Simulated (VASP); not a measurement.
# SrSn2As2 (R3m) in VASP: further runs

Runs on SrSn2As2. Level: PBEsol. Tasks: single point, relaxation of cell and atoms.

Everything below comes from runs of VASP 6.6.1. Logs are shortened: lines on timing, memory, paths and dates and some standing lists are left out, and cuts for length are marked.

### 1 The cell of the first run

The typed cell holds 5 atoms: a = 9.120 Å, b = 9.120 Å, c = 9.120 Å, α = 26.72°, β = 26.72°, γ = 26.72°.

### 2 Single point, PBEsol

INCAR

```
ALGO     = Normal         # electronic algorithm
EDIFF    = 1E-7           # SCF threshold, eV
ENCUT    = 520            # plane-wave cutoff, eV
GGA      = PS             # functional
ISIF     = 2              # what is computed and relaxed
ISMEAR   = 1              # smearing method
LASPH    = True           # aspherical terms in the spheres
LCHARG   = False          # write CHGCAR
LREAL    = False          # projectors in reciprocal space
LWAVE    = False          # write WAVECAR
NBANDS   = 32             # bands
NELM     = 80             # most SCF steps
PREC     = Accurate       # precision mode
SIGMA    = 0.05           # smearing width, eV
```

KPOINTS

```
k-points
0
Gamma
  6 6 6
```

POSCAR

```
SrSn2As2
1.0
    9.1202270891     -0.0320412449     -0.0191732230
    8.1608350285      4.0718964176     -0.0191732230
    8.1608350285      1.9077873443      3.5973678568
Sr Sn As
1 2 2
Direct
    0.7919694735      0.7919694735      0.7919694735
    0.0004283056      0.0004283056      0.0004283056
    0.5834565527      0.5834565527      0.5834565527
    0.3850956479      0.3850956479      0.3850956479
    0.1987500203      0.1987500203      0.1987500203
```

Potentials or basis: VASP PAW PBE potentials, release 64 (Sr_sv, Sn_d, As).

Run with:

```sh
> cat potpaw_PBE.64/Sr_sv/POTCAR potpaw_PBE.64/Sn_d/POTCAR potpaw_PBE.64/As/POTCAR > POTCAR
> mpirun -np 1 vasp_std > vasp.out
```

OUTCAR:

```text
EDIFF = 1E-7
   ENCUT = 520
   GGA = PS
   ISIF = 2
   ISMEAR = 1
   LASPH = True
   LREAL = False
   NELM = 80
   PREC = Accurate

 ion  position               nearest neighbor table
   1  0.792  0.792  0.792-   5 3.11   5 3.11   5 3.11   4 3.11   4 3.11   4 3.11   3 4.09   3 4.09
                             3 4.09   2 4.09   2 4.09   2 4.09
   2  0.000  0.000  0.000-   4 2.78   4 2.78   4 2.78   3 3.28   3 3.28   3 3.28   1 4.09   1 4.09
                             1 4.09
   3  0.583  0.583  0.583-   5 2.78   5 2.78   5 2.78   2 3.28   2 3.28   2 3.28   1 4.09   1 4.09
                             1 4.09
   4  0.385  0.385  0.385-   2 2.78   2 2.78   2 2.78   1 3.11   1 3.11   1 3.11
   5  0.199  0.199  0.199-   3 2.78   3 2.78   3 2.78   1 3.11   1 3.11   1 3.11

  LATTYP: Found a trigonal (rhomboedric) cell.
 ALAT       =     9.1203035262
 COS(alpha) =     0.8932270315

  Lattice vectors:

 A1 = (   9.1202270891,  -0.0320412449,  -0.0191732230)
 A2 = (   8.1608350285,   4.0718964176,  -0.0191732230)
 A3 = (   8.1608350285,   1.9077873443,   3.5973678568)

Analysis of symmetry for initial positions (statically):
=====================================================================
 Subroutine PRICEL returns:
 Original cell was already a primitive cell.

 Routine SETGRP: Setting up the symmetry group for a
 trigonal (rhombohedral) supercell.

 Subroutine GETGRP returns: Found  6 space group operations
 (whereof  6 operations were pure point group operations)
 out of a pool of 12 trial point group operations.

The static configuration has the point symmetry C_3v.

Analysis of symmetry for dynamics (positions and initial velocities):
=====================================================================
 Subroutine PRICEL returns:
 Original cell was already a primitive cell.

 Routine SETGRP: Setting up the symmetry group for a
 trigonal (rhombohedral) supercell.

 Subroutine GETGRP returns: Found  6 space group operations
 (whereof  6 operations were pure point group operations)
 out of a pool of 12 trial point group operations.

The dynamic configuration has the point symmetry C_3v.

 Subroutine INISYM returns: Found  6 space group operations
 (whereof  6 operations are pure point group operations),
 and found     1 'primitive' translations

----------------------------------------------------------------------------------------

[... 99 lines left out ...]
   LREAL  =      F    real-space projection
   EDIFFG = 0.1E-05   stopping-criterion for IOM
   NSW    =      0    number of steps for IOM
   IBRION =     -1    ionic relax: 0-MD 1-quasi-New 2-CG
   NFREE  =      0    steps in history (QN), initial steepest desc. (CG)
   ISIF   =      2    stress and relaxation
   ISYM   =      2    0-nonsym 1-usesym 2-fastsym
   POTIM  = 0.5000    time-step for ionic-motion
   TEBEG  =    0.0;   TEEND  =   0.0 temperature during run
   PSTRESS=    0.0 pullay stress
   NELECT =      48.0000    total number of electrons
   NUPDOWN=      -1.0000    fix difference up-down
   EMIN   =  10.00;   EMAX   =-10.00  energy-range for DOS
   EFERMI =   0.00;   METHOD = LEGACY
   ISMEAR =     1;   SIGMA  =   0.05  broadening in eV -4-tet -1-fermi 0-gaus
   EFERMI_NEDOS =   21; number of points for ismear=-14 and -15
   IALGO  =     38    algorithm
   IMIX   =      4    mixing-type and parameters
     AMIX     =   0.40;   BMIX     =  1.00
     AMIX_MAG =   1.60;   BMIX_MAG =  1.00
  volume/ion in A,a.u.               =      27.04       182.49
  Fermi-wavevector in a.u.,A,eV,Ry     =   1.159178  2.190529 18.282067  1.343694
  Thomas-Fermi vector in A             =   2.295773
   LORBIT       =      0    0 simple, 1 ext, 2 COOP (PROOUT), +10 PAW based schemes
   GGA     = PS    functional components
   LHFCALC =     F    Hartree Fock is set to
   AEXX    =    0.0000 exact exchange contribution
   IVDW    =     0    specifies the selected vdW correction
   LEPSILON=     F    determine dielectric tensor
   LRPA    =     F    only Hartree local field effects (RPA)
 non-spin polarized calculation
 Methfessel and Paxton  Order N= 1 SIGMA  =   0.05
  energy-cutoff  :      520.00
  volume of cell :      135.21
 maximum number of plane-waves:      3668
 NGX is ok and might be reduce to    70
   NGX = 33   NGY = 33   NGZ = 33

 number of electron      48.0000005 magnetization

 Free energy of the ion-electron system (eV)
  ---------------------------------------------------
  ext. energy  EPLUGINS =         0.00000000
  ---------------------------------------------------
  free energy    TOTEN  =       -23.34851849 eV

  energy without entropy =      -23.34870019  energy(sigma->0) =      -23.34857906

 E-fermi :   5.7754     XC(G=0):  -9.7776

 val. band max:        5.7047393511   @ k =   0.0000   0.0000   0.0000
 cond. band min:       5.8097617585   @ k =   0.5000  -0.0000   0.0000
 fundamental gap:      0.1050224074
 Fermi energy:         5.7754335994

 k-point     1 :       0.0000    0.0000    0.0000
  band No.  band energies     occupation
      1     -29.9601      2.00000
      2     -16.1117      2.00000
      3     -16.1117      2.00000
      4     -16.0615      2.00000
      5     -16.0615      2.00000
      6     -16.0478      2.00000
[... 829 lines left out ...]
     31      10.1108      0.00000
     32      10.7102      0.00000

 [... further k-points ...]

------------------------ aborting loop because EDIFF is reached ----------------------------------------

  FORCE on cell =-STRESS in cart. coord.  units (eV):
  Direction    XX          YY          ZZ          XY          YZ          ZX
  --------------------------------------------------------------------------------------
  -------------------------------------------------------------------------------------
  Total        0.1264638      0.1428156      0.1434224     -0.0040436     -0.0005657     -0.0024197
  in kB        1.4985164      1.6922759      1.6994662     -0.0479144     -0.0067027     -0.0286716
  external PRESSURE =       1.6300862 kB  Pullay stress =       0.0000000 kB

 VOLUME and BASIS-vectors are now :
 -----------------------------------------------------------------------------
  energy-cutoff  :      520.00
  volume of cell :      135.21
      direct lattice vectors                 reciprocal lattice vectors
     9.120227089 -0.032041245 -0.019173223     0.108604940 -0.218279457 -0.130616670
     8.160835028  4.071896418 -0.019173223     0.000581943  0.243804462 -0.130616670
     8.160835028  1.907787344  3.597367857     0.000581943  0.000136043  0.276588704

 POSITION                                       TOTAL-FORCE (eV/Angst)
 -----------------------------------------------------------------------------------
     20.14921      4.71035      2.81864        -0.004361     -0.001020     -0.000610
      0.01090      0.00255      0.00152        -0.016534     -0.003865     -0.002313
     14.84424      3.47019      2.07653         0.014602      0.003413      0.002043
      9.79756      2.29041      1.37056        -0.001960     -0.000458     -0.000274
      5.05658      1.18209      0.70736         0.008254      0.001929      0.001155
 -----------------------------------------------------------------------------------
    total drift:                               -0.000458     -0.000107     -0.000064

  FREE ENERGIE OF THE ION-ELECTRON SYSTEM (eV)
  ---------------------------------------------------
  free  energy   TOTEN  =       -23.3485184869 eV

  energy  without entropy=      -23.3487001938  energy(sigma->0) =      -23.34857906
```

OSZICAR:

```text
N       E                     dE             d eps       ncg     rms          rms(c)
DAV:   1     0.452278908666E+03    0.45228E+03   -0.21979E+04  2120   0.180E+03
DAV:   2     0.368458861395E+02   -0.41543E+03   -0.39798E+03  2072   0.506E+02
DAV:   3    -0.207664478748E+02   -0.57612E+02   -0.55770E+02  2896   0.160E+02
DAV:   4    -0.237942529028E+02   -0.30278E+01   -0.30036E+01  2768   0.348E+01
DAV:   5    -0.240239846957E+02   -0.22973E+00   -0.22962E+00  3592   0.786E+00    0.204E+01
DAV:   6    -0.233579275510E+02    0.66606E+00   -0.10705E+00  2848   0.734E+00    0.101E+01
DAV:   7    -0.233537868095E+02    0.41407E-02   -0.53423E-01  2816   0.277E+00    0.268E+00
DAV:   8    -0.233487487420E+02    0.50381E-02   -0.27550E-02  3136   0.119E+00    0.680E-01
DAV:   9    -0.233484620095E+02    0.28673E-03   -0.67696E-03  2944   0.350E-01    0.177E-01
DAV:  10    -0.233484941869E+02   -0.32177E-04   -0.85091E-04  2784   0.137E-01    0.687E-02
DAV:  11    -0.233485145018E+02   -0.20315E-04   -0.84619E-05  2824   0.396E-02    0.265E-02
DAV:  12    -0.233485180635E+02   -0.35617E-05   -0.10395E-05  3032   0.153E-02    0.729E-03
DAV:  13    -0.233485185141E+02   -0.45066E-06   -0.14692E-06  2448   0.587E-03    0.377E-03
DAV:  14    -0.233485184869E+02    0.27290E-07   -0.27362E-07  2456   0.294E-03
   1 F= -.23348518E+02 E0= -.23348579E+02  d E =0.181707E-03
```

Run time: 5.6 min. Hardware: 1 thread of Intel Xeon 6975P-C (Granite Rapids), shared host; peak memory 0.73 GiB.

Results:

```
Free energy            : -23.3485 eV
Pressure               : 0.2 GPa
Largest force          : 0.017 eV/Å
Band gap on the k mesh : 0.11 eV (least direct gap 0.20 eV)
```

Forces on the atoms (eV/Å):
```
Sr  -0.004 -0.001 -0.001
Sn  -0.017 -0.004 -0.002
Sn   0.015  0.003  0.002
As  -0.002  0.000  0.000
As   0.008  0.002  0.001
```

Caveat: the PAW data sets were made with another functional, which shifts forces and pressure a little; spin-orbit coupling is left out, which moves the levels of the heavy elements. A k mesh can miss the band edges.

### 3 Relaxation of cell and atoms, PBEsol

This run uses another cell than the first one, of 27.27 Å³/atom.

INCAR

```
ALGO = Normal ; EDIFF = 1E-6
EDIFFG = -0.02 ; ENCUT = 600
GGA = PS ; IBRION = 2
ISIF = 3 ; ISMEAR = 1
LASPH = True ; LCHARG = False
LREAL = False ; LWAVE = False
NELM = 100 ; NSW = 50
PREC = Accurate ; SIGMA = 0.05
```

KPOINTS is that of step 2.

POSCAR

```
SrSn2As2
1.0
    9.2340360000      0.0000000000      0.0000000000
    8.2770537063      4.0936295378      0.0000000000
    8.2770537063      1.9349561967      3.6074571806
Sr Sn As
1 2 2
Direct
    0.7918000000      0.7918000000      0.7918000000
    0.0000000000      0.0000000000      0.0000000000
    0.5831000000      0.5831000000      0.5831000000
    0.3848000000      0.3848000000      0.3848000000
    0.2000000000      0.2000000000      0.2000000000
```

Potentials or basis: VASP PAW PBE potentials, release 64 (Sr_sv, Sn_d, As).

Run with:

```sh
> cat potpaw_PBE.64/Sr_sv/POTCAR potpaw_PBE.64/Sn_d/POTCAR potpaw_PBE.64/As/POTCAR > POTCAR
> mpirun -np 1 vasp_std > vasp.out
```

Wall time 18 min (1 thread of Intel Xeon 6975P-C (Granite Rapids), shared host); peak memory 1.1 GiB.

Results (log left out):

```yaml
Free_energy: -23.3493 eV
Relaxed_volume: 27.12 Å³/atom
Relaxed_cell: a = 9.131 Å, b = 9.131 Å, c = 9.131 Å, α = 26.71°, β = 26.71°, γ = 26.71°
Space_group_after_relaxing_to_0.1_Å: R-3m (No. 166)
Energy_gained_by_relaxing: 1.4 meV/atom
Ionic_steps: 5
Pressure_after_relaxing: 0.0 GPa
Largest_force_after_relaxing: 0.017 eV/Å
Band_gap_on_the_k_mesh: 0.10 eV (least direct gap 0.19 eV)
```

Forces on the atoms (eV/Å):
```
Sr   0.007  0.002  0.001
Sn   0.010  0.002  0.001
Sn  -0.017 -0.004 -0.002
As   0.007  0.002  0.001
As  -0.007 -0.002 -0.001
```

The path:
| step | energy change (eV) | largest force (eV/Å) | pressure (GPa) | volume (Å³) |
| --- | --- | --- | --- | --- |
| 1 | 0.0000 | 0.2004 | -0.08 | 136.36 |
| 2 | -0.0042 | 0.1283 | -0.06 | 136.09 |
| 3 | -0.0071 | 0.0318 | 0.01 | 135.52 |
| 4 | -0.0071 | 0.0202 | 0.01 | 135.58 |
| 5 | -0.0071 | 0.0172 | 0.00 | 135.60 |

Final structure:
```
Sr Sn As
1.0
     9.13056   -0.03145   -0.01882
     8.17036    4.07595   -0.01882
     8.17036    1.91001    3.60077
Sr Sn As
1 2 2
Direct
  0.79189 0.79189 0.79189
  0.00022 0.00022 0.00022
  0.58370 0.58370 0.58370
  0.38487 0.38487 0.38487
  0.19901 0.19901 0.19901
```

Levels at points of the mesh, in eV from the valence-band top:
| k point | band 20 | band 21 | band 22 | band 23 | band 24 | band 25 | band 26 | band 27 | band 28 |
| --- | --- | --- | --- | --- | --- | --- | --- | --- | --- |
| (0.00, 0.00, 0.00) | -1.88 | -1.88 | -1.42 | -1.42 | 0.00 | 0.19 | 0.95 | 0.95 | 2.72 |
| (0.50, 0.00, 0.00) | -3.33 | -3.18 | -2.89 | -2.38 | -1.06 | 0.10 | 1.34 | 1.37 | 1.66 |
| (0.50, 0.50, 0.00) | -2.98 | -2.86 | -2.67 | -2.50 | -1.95 | 0.57 | 0.62 | 1.30 | 1.87 |
| (0.50, 0.50, 0.50) | -1.89 | -1.43 | -1.42 | -1.42 | -0.60 | 0.11 | 1.40 | 1.40 | 1.88 |

Caveat: the PAW data sets were made with another functional, which shifts forces and pressure a little; spin-orbit coupling is left out, which moves the levels of the heavy elements. A k mesh can miss the band edges.
